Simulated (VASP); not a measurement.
Al2W:

```
Al W
1.0
     4.74220    0.00000    0.00000
    -2.37110    4.10687    0.00000
     0.00000    0.00000    6.60570
Al W
6 3
Cartesian
  3.5913 0.6645 1.1010
  1.2202 3.4424 5.5047
  2.3711 2.7779 3.3028
  -1.2202 3.4424 1.1010
  1.1509 0.6645 5.5047
  0.0000 1.3290 3.3028
  1.1856 2.0534 1.1010
  -1.1856 2.0534 5.5047
  2.3711 0.0000 3.3028
```

```yaml
Program: VASP 6.6.1
Task: relaxation of cell and atoms
Functional: PBE
Potentials_or_basis: VASP PAW PBE potentials, release 64 (Al, W_sv)
Cutoff: 520 eV
k_mesh: 7 × 7 × 4
Occupations: gaussian, width 0.1 eV
Spin: no spin polarisation
```

At the start: pressure 14.9 GPa; volume 14.29 Å³/atom.

Question: How do energy, volume and symmetry change on relaxing?

Answer: Over 8 steps the energy falls by 62.0 meV/atom and the volume is 15.48 Å³/atom (+8.3 %); space group P6_422 (No. 181, to 0.05 Å).

Step by step:
```
step  energy change (eV)  largest force (eV/Å)  pressure (GPa)  volume (Å³)
   1              0.0000                0.6399           14.89       128.65
   2              0.2384                0.2603          -13.97       155.00
   3             -0.5020                0.4242           -0.77       139.77
   4             -0.5024                0.4282           -0.47       139.50
   5             -0.5416                0.2353           -0.18       139.31
   6             -0.5578                0.0103            0.25       139.10
   7             -0.5577                0.0054           -0.38       139.62
   8             -0.5581                0.0027           -0.06       139.35
```

Final structure:
```yaml
crystal:
  lattice:
    - [4.86943, 0.00000, 0.00000]
    - [-2.43471, 4.21705, 0.00000]
    - [0.00000, 0.00000, 6.78600]
  atoms:
    - { symbol: Al, position: [0.83148, 0.16852, 0.16667] }
    - { symbol: Al, position: [0.66297, 0.83148, 0.83333] }
    - { symbol: Al, position: [0.83148, 0.66297, 0.50000] }
    - { symbol: Al, position: [0.16852, 0.83148, 0.16667] }
    - { symbol: Al, position: [0.33703, 0.16852, 0.83333] }
    - { symbol: Al, position: [0.16852, 0.33703, 0.50000] }
    - { symbol: W, position: [0.50000, 0.50000, 0.16667] }
    - { symbol: W, position: [0.00000, 0.50000, 0.83333] }
    - { symbol: W, position: [0.50000, 0.00000, 0.50000] }
```

Time and hardware: the PBE cell relaxation behind this (9 atoms in its input) took 4 min of wall time on 2 MPI ranks of Intel Xeon Platinum 8259CL (Skylake/Cascade Lake). The command was `mpirun -np 2 vasp_std > vasp.out`. The host was shared, so the time is rough.
